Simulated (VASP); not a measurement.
**SnAs with r2SCAN + rVV10: from relaxation to properties**

What structure and properties does r2SCAN + rVV10 give SnAs, and how near are they to the measured ones? The steps: first try, relaxing cell and atoms (r2SCAN + rVV10), second relaxation, single point with fields (r2SCAN + rVV10), band structure (r2SCAN + rVV10), density of states (r2SCAN + rVV10), vibrations at Γ (r2SCAN + rVV10), band structure (r2SCAN + rVV10 + SOC), a single point (r2SCAN + rVV10), changed input and relaxing the atoms (r2SCAN + rVV10), changed input. Left out of this account: 1 further run (core levels: core levels are not valid at this level). The start is a cell from a database of measured crystal structures.

Main program and level: VASP 6.6.1; r2SCAN with rVV10; plane waves and PAW (Sn_d, As), in the first sound run; inputs show where later runs differ.

The experiments to compare with:

“Electronic Band Structure and Superconducting Properties of SnAs” (2019, arxiv:1910.07426) quotes from earlier work for SnAs, NaCl-type (earlier literature sample): lattice constant a (cubic lattice parameter, earlier experiment) 5.72513 ± 4e-05 Å [literature value quoted from Ref. 14].

The database entry behind the starting cell differs from later determinations by our own check (an axis about 0.7 % short against later determinations), so it need not match the best structure at ambient conditions.

### 1. Set-up

Symmetry: Fm-3m, No. 225, cubic system. The conventional cell has a = 5.681 Å, b = 5.681 Å, c = 5.681 Å, α = 90.00°, β = 90.00°, γ = 90.00°. Nearest to Sn lie 6 As at 2.84 Å. Nearest to As lie 6 Sn at 2.84 Å. Farther neighbours are not listed.

### 2. First try

This run is made with a changed input; what comes of it follows.

Contents of INCAR:

```
SYSTEM = SnAs
PREC = Accurate
ENCUT = 120
EDIFF = 1E-06
NELM = 90
ISMEAR = 0
SIGMA = 0.05
LREAL = .FALSE.
ALGO = Normal
METAGGA = R2SCAN
LUSE_VDW = .TRUE.
IVDW_NL = 2
BPARAM = 11.95
CPARAM = 0.0093
LASPH = .TRUE.
NBANDS = 15
LORBIT = 11
LWAVE = .FALSE.
LCHARG = .FALSE.
KPAR = 2
IBRION = 2
NSW = 30
ISIF = 3
EDIFFG = -0.01
```

Contents of POSCAR:

```
SnAs
1.0
    0.0000000000      2.8405000000      2.8405000000
    2.8405000000      0.0000000000      2.8405000000
    2.8405000000      2.8405000000      0.0000000000
Sn As
1 1
Direct
    0.0000000000      0.0000000000      0.0000000000
    0.5000000000      0.5000000000      0.5000000000
```

Contents of KPOINTS:

```
Automatic mesh
0
Gamma
6 6 6
0 0 0
```

PAW data sets: Sn_d and As (PBE family, release 64).

The run is started by

```console
mpirun -np 2 vasp_std
```

Output:

```text
[banner, memory and clock lines left out]
running    2 mpi-ranks, on    1 nodes
[...]
|                                                                             |
|               ----> ADVICE to this user running VASP <----                  |
|                                                                             |
|     You have switched on vdW-DFT.                                           |
|     This routine was written and supplied by Jiri Klimes. We recommend      |
|     that you carefully read and cite the following publications:            |
|       J. Klimes, D.R. Bowler, A. Michelides                                 |
|          J. Phys.: Cond Matt. 22 022201 (2010)                              |
|       J. Klimes, D.R. Bowler, A. Michelides                                 |
|          Phys. Rev. B. 83, 195131 (2011)                                    |
|     and references therein.                                                 |
|                                                                             |

|                                                                             |
|               ----> ADVICE to this user running VASP <----                  |
|                                                                             |
|     You enforced a specific xc type in the INCAR file but a different       |
|     [... a line on the potential file left out ...]
|     I HOPE YOU KNOW WHAT YOU ARE DOING!                                     |
|                                                                             |

 LDA part: xc-table for (None), standard interpolation
 POSCAR, INCAR and KPOINTS ok, starting setup
[...]
entering main loop
       N       E                     dE             d eps       ncg     rms          rms(c)
Total rVV10 correction in eV:      0.4271133    21.5668747
Total rVV10 correction in eV:      0.4271133    21.5668747
DAV:   1     0.237876194674E+02    0.23788E+02   -0.50187E+03   617   0.391E+02
DAV:   2    -0.190885203973E+02   -0.42876E+02   -0.42184E+02   613   0.135E+02
DAV:   3    -0.195667510542E+02   -0.47823E+00   -0.47813E+00   536   0.141E+01
DAV:   4    -0.195673401172E+02   -0.58906E-03   -0.58906E-03   599   0.533E-01
DAV:   5    -0.195673413534E+02   -0.12362E-05   -0.12360E-05   536   0.218E-02    0.129E+01
Total rVV10 correction in eV:      0.4220027    21.5668905
Total rVV10 correction in eV:      0.4220027    21.5668905
DAV:   6    -0.117357253316E+02    0.78316E+01   -0.76641E+00   494   0.255E+01    0.583E+00
Total rVV10 correction in eV:      0.4215245    21.5668910
Total rVV10 correction in eV:      0.4215245    21.5668910
DAV:   7    -0.113399273764E+02    0.39580E+00   -0.17685E+00   578   0.103E+01    0.219E+00
Total rVV10 correction in eV:      0.4224164    21.5668910
[...]
DAV:   8    -0.113345921802E+02    0.53352E-02   -0.66821E-02   480   0.154E+00    0.178E+00
Total rVV10 correction in eV:      0.4273794    21.5668910
Total rVV10 correction in eV:      0.4273794    21.5668910
DAV:   9    -0.113426330556E+02   -0.80409E-02   -0.83501E-02   494   0.134E+00    0.666E-01
Total rVV10 correction in eV:      0.4272041    21.5668910
Total rVV10 correction in eV:      0.4272041    21.5668910
DAV:  10    -0.113385899342E+02    0.40431E-02   -0.83681E-03   508   0.482E-01    0.287E-01
Total rVV10 correction in eV:      0.4277979    21.5668910
Total rVV10 correction in eV:      0.4277979    21.5668910
DAV:  11    -0.113378879195E+02    0.70201E-03   -0.43402E-03   487   0.311E-01    0.820E-02
Total rVV10 correction in eV:      0.4279249    21.5668910
Total rVV10 correction in eV:      0.4279249    21.5668910
DAV:  12    -0.113379142591E+02   -0.26340E-04   -0.27660E-04   543   0.823E-02    0.541E-02
Total rVV10 correction in eV:      0.4280012    21.5668910
Total rVV10 correction in eV:      0.4280012    21.5668910
DAV:  13    -0.113379158346E+02   -0.15754E-05   -0.42856E-06   578   0.119E-02    0.235E-02
Total rVV10 correction in eV:      0.4279956    21.5668910
Total rVV10 correction in eV:      0.4279956    21.5668910
DAV:  14    -0.113379128329E+02    0.30016E-05   -0.15587E-06   439   0.673E-03    0.266E-03
Total rVV10 correction in eV:      0.4279915    21.5668910
Total rVV10 correction in eV:      0.4279915    21.5668910
DAV:  15    -0.113379121188E+02    0.71417E-06   -0.17647E-07   303   0.206E-03
Total rVV10 correction in eV:      0.4279865    21.5668910
Total rVV10 correction in eV:      0.4279865    21.5668910
Total rVV10 correction in eV:      0.4279817    21.5668910
Total rVV10 correction in eV:      0.4279817    21.5668910
   1 F= -.11337912E+02 E0= -.11335799E+02  d E =-.113379E+02
[...]
|                                                                             |
|     EEEEEEE  RRRRRR   RRRRRR   OOOOOOO  RRRRRR      ###     ###     ###     |
|     E        R     R  R     R  O     O  R     R     ###     ###     ###     |
|     E        R     R  R     R  O     O  R     R     ###     ###     ###     |
|     EEEEE    RRRRRR   RRRRRR   O     O  RRRRRR       #       #       #      |
|     E        R   R    R   R    O     O  R   R                               |
|     E        R    R   R    R   O     O  R    R      ###     ###     ###     |
|     EEEEEEE  R     R  R     R  OOOOOOO  R     R     ###     ###     ###     |
|                                                                             |
|     Orbital orthonormalization failed in the inversion of matrix            |
|     LAPACK: Routine ZPOTRF failed! kpoint: 1 spin: 1                        |
|                                                                             |
|     Possible solutions for this issue are:                                  |
|     - Please check whether the atoms are too close to each other.           |
|     - Decreasing POTIM might help during relaxations or MDs.                |
|     - Deleting CHGCAR or WAVECAR if incompatible with the structure.        |
|     - Try calculating without symmetrizing (ISYM = 0 or ISYM = -1).         |
|     - As last resort: using a different PAW for some of the atoms.          |
|                                                                             |
|       ---->  I REFUSE TO CONTINUE WITH THIS SICK JOB ... BYE!!! <----       |
|                                                                             |

1
1
```

Run time: 15 s. Hardware: 2 MPI ranks of AMD EPYC 7R43, shared host.

Lines that name or quote the potential files are left out of all logs, and their timing lines are given in words.

The run ended with an error.

VASP's message: “Orbital orthonormalization failed in the inversion of matrix LAPACK: Routine ZPOTRF failed! kpoint: 1 spin: 1”. No number of this run is used.

The fault in the input: cutoff far too low (ENCUT = 120). Raise ENCUT to at least the largest default of the data sets.

(Continued in part 2 of 7.)

[Lines on the potential files, build, host, timing and source positions are cut from VASP's logs without a mark.]

[Logs are printed without paths, hosts, clocks, repeated set-up lines and the standing remarks that a program may print on its own settings, such as how far it seeks lower states.]

[Hosts, paths, dates, database ids (printed as entryN), source tags and the programs' standing remarks are cut or masked in the printed files.]

[A measured line is paired with the nearest computed mode of its activity, which favours agreement.]

[In band tables of VASP the shares of atoms and orbitals are scaled to a sum of 1 inside the atoms' spheres.]
